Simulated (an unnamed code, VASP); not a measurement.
# MoS2: VASP beside the unnamed code

One calculation is typed for both programs; each brings its own data sets. How far apart do they land? The cell is taken from a series of runs on this material, whose earlier steps may have relaxed, scaled, displaced or heated it; both programs get it as it stands.

Method: plane waves, with VASP 6.6.1 beside it; PBEsol with D3(BJ), in the unnamed code.

### 1. The structure

The structure is hexagonal, space group P6_3/mmc (No. 194). The conventional cell has a = 3.103 Å, b = 3.103 Å, c = 11.636 Å, α = 90.00°, β = 90.00°, γ = 120.00°. Nearest to S lie 3 Mo at 2.38 Å. Nearest to Mo lie 6 S at 2.38 Å. Farther neighbours and most contacts between anions are not listed.

### 2. The unnamed code: zone-centre phonons, PBEsol with D3(BJ)

The unnamed code runs on its PAW soft_1 files.

Second derivatives magnify differences that forces hide, and they need a tight electronic threshold.

Input file input.yaml:

```yaml
crystal:
  lattice:
    - [3.1032196212, 0.0, 0.0]
    - [-1.5516098106, 2.6874670255, 0.0]
    - [0.0, 0.0, 11.6360082351]
  atoms:
    - { symbol: S, position: [0.3333333333, 0.6666666667, 0.615597238] }
    - { symbol: S, position: [0.6666666667, 0.3333333333, 0.115597238] }
    - { symbol: S, position: [0.3333333333, 0.6666666667, 0.884402762] }
    - { symbol: S, position: [0.6666666667, 0.3333333333, 0.384402762] }
    - { symbol: Mo, position: [0.3333333333, 0.6666666667, 0.25] }
    - { symbol: Mo, position: [0.6666666667, 0.3333333333, 0.75] }
kpoints:
  mp_grid: { grid: [15, 15, 4] }
hamiltonian:
  xc: pbesol
  dispersion: d3bj
  pseudopotentials: { kind: paw, paw: { folder: soft_1 }, xc_functional: pbe }
scf:
  occupations: { method: fixed }
output:
  eigenvalues: true
phonons:
  method: dfpt
  dielectric: true
  rigid_motions: translations
```

Command:

```bash
dft run input.yaml --threads 8 --pin off --max-ram 16384MiB --backend cpu --events-out ev --progress --plain --runs-dir out
```

Numbers of over 12 decimals in the logs are rounded to 6 here.

What it wrote:

```text
Engine: dft, aarch64-unknown-linux-gnu
Pseudopotentials: kind: paw
Pseudopotential: S, paw, valence charge 6, recommended cutoff 420 eV (normal), soft_1/S.paw
Pseudopotential: Mo, paw, valence charge 14, recommended cutoff 420 eV (normal), soft_1/Mo.paw
Functional definition: PBEsol
  exchange = pbesol_x
  correlation = pbesol_c
Crystal: 6 atoms, lattice volume = 97.042 Å³
Basis set: ecut = 420 eV, 1863 PW (Γ), exchange–correlation on 48×48×160 points (8 copies of the dense FFT grid, shifted against one another)
Bands: 32, of which v1, the nominal top of the filled ones, is band 26 counted from 1 (25 counted from 0)
Symmetry: 24 space group operations
k-points: 248 of 900 (irreducible under 2 space group operations, time reversal used)
Non-local potential: S, projectors of the file, l = 0: 2, l = 1: 2, l = 2: 1
Non-local potential: Mo, projectors of the file, l = 0: 3, l = 1: 2, l = 2: 2, l = 3: 1
PAW form: soft (Blöchl's): semilocal exchange-correlation on the pseudo side does not see the compensation charge
PAW frozen core: S, regenerated for the run's functional, and the local potential with it (the file was generated under x = pbe(κ = 0.804, μ = 0.219515), c = pbe(β = 0.066725))
PAW frozen core: Mo, regenerated for the run's functional, and the local potential with it (the file was generated under x = pbe(κ = 0.804, μ = 0.219515), c = pbe(β = 0.066725))
PAW one-centre angular grid: S, 110 points (default); XC on 64 Gauss nodes
PAW one-centre angular grid: Mo, 590 points (default); XC on 64 Gauss nodes
Initial density: superposition of atomic densities (chi_scale 0.1, normalization cell, long waves kept (reshape's long-wave potential 0.05 eV rms))
Initial wavefunctions: pseudopotential atomic-orbital guess
Functional: x = pbesol(κ = 0.804, μ = 0.123457), c = pbesol(β = 0.046)
SCF iter   1: F=—  HF=-13344.348177 eV  |F-HF|=—  |Δ(HF+E_count)|=         —  Δρ=6.17e-2  dr2=4.73e0  ethr=3.10e-3  ⟨swp⟩=5.2  Hψ=35145  notcnv=0  defer=598
preconditioner: auto → Resta (q_TF=auto, 2.459 Å⁻¹)  ε∞=8.2  [insulator: Δε(μ)=0.389 eV  Ē_g=8.410 eV  n_scr=26 (ndim 8)  ℏωp=22.6 eV  f_vac=0.000  ε∞_Penn≈8.2]
SCF iter   2: F=—  HF=-13343.145785 eV  |F-HF|=—  |Δ(HF+E_count)|=    1.20e0  Δρ=2.81e-2  dr2=1.69e0  ethr=3.10e-3  ⟨swp⟩=3.0  Hψ=15767  notcnv=0  defer=518
SCF iter   3: F=—  HF=-13342.784547 eV  |F-HF|=—  |Δ(HF+E_count)|=   3.61e-1  Δρ=1.44e-2  dr2=2.36e-1  ethr=3.10e-3  ⟨swp⟩=2.5  Hψ=11416  notcnv=0  defer=903
SCF iter   4: F=—  HF=-13342.720738 eV  |F-HF|=—  |Δ(HF+E_count)|=   6.38e-2  Δρ=3.40e-3  dr2=1.62e-2  ethr=4.53e-4  ⟨swp⟩=2.7  Hψ=14342  notcnv=0  defer=909
SCF iter   5: F=—  HF=-13342.720017 eV  |F-HF|=—  |Δ(HF+E_count)|=   7.22e-4  Δρ=8.24e-4  dr2=9.21e-4  ethr=3.11e-5  ⟨swp⟩=2.4  Hψ=11262  notcnv=0  defer=990
SCF iter   6: F=—  HF=-13342.720326 eV  |F-HF|=—  |Δ(HF+E_count)|=   3.10e-4  Δρ=3.04e-4  dr2=1.38e-4  ethr=1.77e-6  ⟨swp⟩=2.0  Hψ=12677  notcnv=0  defer=990
SCF iter   7: F=—  HF=-13342.720323 eV  |F-HF|=—  |Δ(HF+E_count)|=   3.54e-6  Δρ=3.60e-5  dr2=1.32e-6  ethr=2.65e-7  ⟨swp⟩=2.0  Hψ=10759  notcnv=0  defer=877
SCF iter   8: F=—  HF=-13342.720324 eV  |F-HF|=—  |Δ(HF+E_count)|=   8.74e-7  Δρ=7.02e-6  dr2=5.21e-8  ethr=2.54e-9  ⟨swp⟩=2.2  Hψ=14532  notcnv=0  defer=562
SCF iter   9: F=—  HF=-13342.720324 eV  |F-HF|=—  |Δ(HF+E_count)|=   6.49e-8  Δρ=1.58e-6  dr2=2.70e-9  ethr=1.00e-10  ⟨swp⟩=2.0  Hψ=12898  notcnv=0  defer=563
SCF iter  10: F=-13342.720324 eV  HF=-13342.720324 eV  |F-HF|=7.28e-12  |Δ(HF+E_count)|=  1.11e-10  Δρ=2.85e-7  dr2=8.52e-11  ethr=1.00e-12  ⟨swp⟩=14.2  Hψ=64970  notcnv=0
SCF 1 converged in 10 iterations: F = -13342.720324 eV  dr2 = 8.52e-11
  greatest PAW one-centre occupation: 0.999 electrons in one spin orbital (limit 2), on the Mo atom at site 5 (counted from 0), in its partial waves of l = 0
NSCF: frozen V_eff on 9 k-points
DFPT response loops at Γ: preconditioner auto → Resta (q_TF=auto, 2.459 Å⁻¹)  ε∞=10.7 (no band partly filled); β = 1.00, the filter's whole step (`scf.mixing.beta` (0.50) is not read by the response loops at its default; to damp them type it under 1.00, their step now; it binds the ground state too); Broyden in place of MSR1
── the response to a field inside a basis, on 16×16×4 k-points: an SCF that follows is theirs, and a resumed run solves both again ──
Bands: 27, of which v1, the nominal top of the filled ones, is band 26 counted from 1 (25 counted from 0)
k-points: 144 of 1024 (irreducible under 8 space group operations)
Initial density: handed on by an earlier stage of this run
Initial wavefunctions: pseudopotential atomic-orbital guess (no wavefunctions were taken with the density)
Eigensolver: Dense (144 Hₖ)
SCF iter   1: F=—  HF=-13342.672857 eV  |F-HF|=—  |Δ(HF+E_count)|=         —  Δρ=2.05e-4  dr2=9.30e-6  ethr=1.00e-1
preconditioner: auto → Resta (q_TF=auto, 2.459 Å⁻¹)  ε∞=10.6  [insulator: Δε(μ)=0.588 eV  Ē_g=7.289 eV  n_scr=26 (ndim 8)  ℏωp=22.6 eV  f_vac=0.001  ε∞_Penn≈10.6]
SCF iter   2: F=—  HF=-13342.672860 eV  |F-HF|=—  |Δ(HF+E_count)|=   3.86e-6  Δρ=1.13e-4  dr2=3.09e-6  ethr=1.79e-8
SCF iter   3: F=—  HF=-13342.672862 eV  |F-HF|=—  |Δ(HF+E_count)|=   1.63e-6  Δρ=9.06e-6  dr2=1.63e-7  ethr=5.94e-9
SCF iter   4: F=-13342.672862 eV  HF=-13342.672862 eV  |F-HF|=1.66e-9  |Δ(HF+E_count)|=   1.48e-8  Δρ=4.97e-6  dr2=1.72e-8  ethr=3.14e-10
SCF 1 converged in 4 iterations: F = -13342.672862 eV  dr2 = 1.72e-8
DFPT response loops at Γ: preconditioner auto → Resta (q_TF=auto, 2.459 Å⁻¹)  ε∞=10.1 (no band partly filled); β = 1.00, the filter's whole step (`scf.mixing.beta` (0.50) is not read by the response loops at its default; to damp them type it under 1.00, their step now; it binds the ground state too); Broyden in place of MSR1
SCF converged after 10 iterations
Free energy (F): -13342.720324 eV
Harris-Foulkes:  -13342.720324 eV  (|F-HF|=7.28e-12)
Internal energy: -13342.720324 eV  (E = F + TS)
E sigma→0 (E₀):  -13342.720324 eV
Fermi energy:    12.696944 eV
--- Per-component energies (eV) ---
  E_band       = -233.648100
  E_kinetic    = 1275.378180
  E_local      = -3449.505903  (includes V_loc(G=0)·N_el)
  E_nonlocal   = 438.761046
  E_hartree    = 1318.054699
  E_xc         = -706.538527
  E_vxc        = -774.228447  (∫ρ·V_xc dr)
  E_paw        = -8677.616115  (= ΣΔE_a)
  E_vpaw       = -360.162731  (= ΣTr[D̂ρ^β])
  E_aug_tail   = 0.000080  (compensation charges beyond the density's cutoff)
  E_ewald      = -3539.478889
  E_disp       = -2.441292  (pairwise vdW)
  E_core_change = 0.666397  (= ΣΔE_core)
  E_smearing   = -0.000000  (= −TS)
  E_closure    = 0.000000  (closes the sum)
  Σ components = -13342.720324   (vs F -13342.720324, Δ=0.00e0)
--- Band table (eV; the first three rows and the last of 248) ---
  k-point 0: bands = [... 22 lower, 10.4179, 11.0452, 11.7705, 12.6969, 14.7111, 14.7111, 14.7639, 14.7639, ... 2 higher]
  k-point 1: bands = [... 22 lower, 10.4031, 10.5423, 12.0938, 12.6372, 14.7074, 14.7074, 14.7224, 14.7224, ... 2 higher]
  k-point 2: bands = [... 22 lower, 10.3676, 10.3676, 12.4430, 12.4430, 14.7047, 14.7047, 14.7047, 14.7047, ... 2 higher]
  k-point 247: bands = [... 22 lower, 9.9803, 10.4158, 11.0978, 11.2139, 13.6365, 14.2307, 14.6819, 14.7483, ... 2 higher]
--- Phonons (Γ-DFPT): 4 representative perturbations + reference, on 248 of 900 k-points (Σ response iterations 12) ---
  k mesh reduced under 2 symmetry operations, with k and −k counted as one. Each operation leaves every solved perturbation unchanged. A smaller set is not considered because the run solves the response to a homogeneous field
  ASR residual: 1.548e-4 → 0.000e0 eV/Å²; symmetrization residual: 3.530e-6 eV/Å²
  pairwise dispersion correction: d3bj (s6 = 1.0, s8 = 2.9491, a1 = 0.4466, a2_bohr = 6.1742), with the weights of each atom's references fixed at the reference crystal's, and the forces and stress that the weights' published response gives there kept as a pressure on the atom's counted neighbours (hamiltonian.dispersion)
  ASR residual per site (eV/Å²): 8.81e-5 8.81e-5 8.81e-5 8.81e-5 1.55e-4 1.55e-4
  Γ frequencies (cm⁻¹): 0.00 0.00 0.00 48.59 48.59 83.54 289.59 289.59 295.01 295.01 390.75 390.75 391.79 391.79 410.89 423.03 473.63 480.75
  ε∞ (high-frequency dielectric tensor):
       16.114671     0.000000     0.000000
        0.000000    16.114671     0.000000
        0.000000     0.000000     9.079041
  ε⁰ (static dielectric tensor: ions relaxed, cell fixed):
       16.347646     0.000000     0.000000
        0.000000    16.347646     0.000000
        0.000000     0.000000     9.204245
  ε⁰ − ε∞ (ionic part):
        0.232975     0.000000    -0.000000
        0.000000     0.232975     0.000000
       -0.000000     0.000000     0.125205
  softest optical mode at Γ: 48.59 cm⁻¹; the repairs (sum rule, projections) moved no ω² at Γ by more than (1.13 cm⁻¹)²
  Born effective charges Z* (e; rows j = field, columns β = displacement):
    site 0:
         0.58209    0.00000   -0.00000
         0.00000    0.58209   -0.00000
        -0.00000   -0.00000    0.51587
    site 1:
         0.58209   -0.00000   -0.00000
        -0.00000    0.58209    0.00000
        -0.00000    0.00000    0.51587
    site 2:
         0.58209   -0.00000    0.00000
        -0.00000    0.58209    0.00000
         0.00000    0.00000    0.51587
    site 3:
         0.58209    0.00000   -0.00000
         0.00000    0.58209   -0.00000
         0.00000   -0.00000    0.51587
    site 4:
        -1.16419    0.00000    0.00000
         0.00000   -1.16419   -0.00000
        -0.00000   -0.00000   -1.03174
    site 5:
[...]
Z* charge neutrality: 8.581e-3 e pre-enforcement
  solved inside a basis spanned on kpoints, on 16×16×4 k-points, its susceptibility summed on 22×22×6: ε∞ is read to err by 6.0e-2, Z* by 1.8e-2 e (field_mesh: kpoints solves on kpoints); Z* is corrected for what the basis lacks
  optical modes at Γ without the LO–TO term, one row a degenerate level:
      ω (cm⁻¹)  modes    IR ((D/Å)²/amu)
[...]
optical modes at Γ + LO–TO along q̂ = [1.0000, 0.0000, 0.0000]:
      ω (cm⁻¹)  modes    IR ((D/Å)²/amu)
[...]
optical modes at Γ + LO–TO along q̂ = [0.0000, 1.0000, 0.0000]:
      ω (cm⁻¹)  modes    IR ((D/Å)²/amu)
[...]
optical modes at Γ + LO–TO along q̂ = [0.0000, 0.0000, 1.0000]:
      ω (cm⁻¹)  modes    IR ((D/Å)²/amu)
[...]
289.59      2             0.0000
        295.01      2             0.0000
        390.75      2             0.0000
        391.79      2             3.2542
        410.89      1             0.0000
        423.03      1             0.0000
        476.89      1             1.2779
        480.75      1             0.0000
```

Run time: 1.8 min. Hardware: 8 threads of Arm Neoverse V2, shared host; peak memory 3.1 GiB.

The column dr2 measures how far the density is from self-consistency, as an energy; F and HF (Harris–Foulkes) agree once it is small.

[end of part 1 of 2]

[Lines on the potential files, build, host, timing and source positions are cut from VASP's logs without a mark.]

[Logs are printed without paths, hosts, clocks, repeated set-up lines and the standing remarks that a program may print on its own settings, such as how far it seeks lower states.]

[Hosts, paths, dates, database ids (printed as entryN), source tags and the programs' standing remarks are cut or masked in the printed files.]

[VASP runs that did not converge can be left out without a line of their own.]
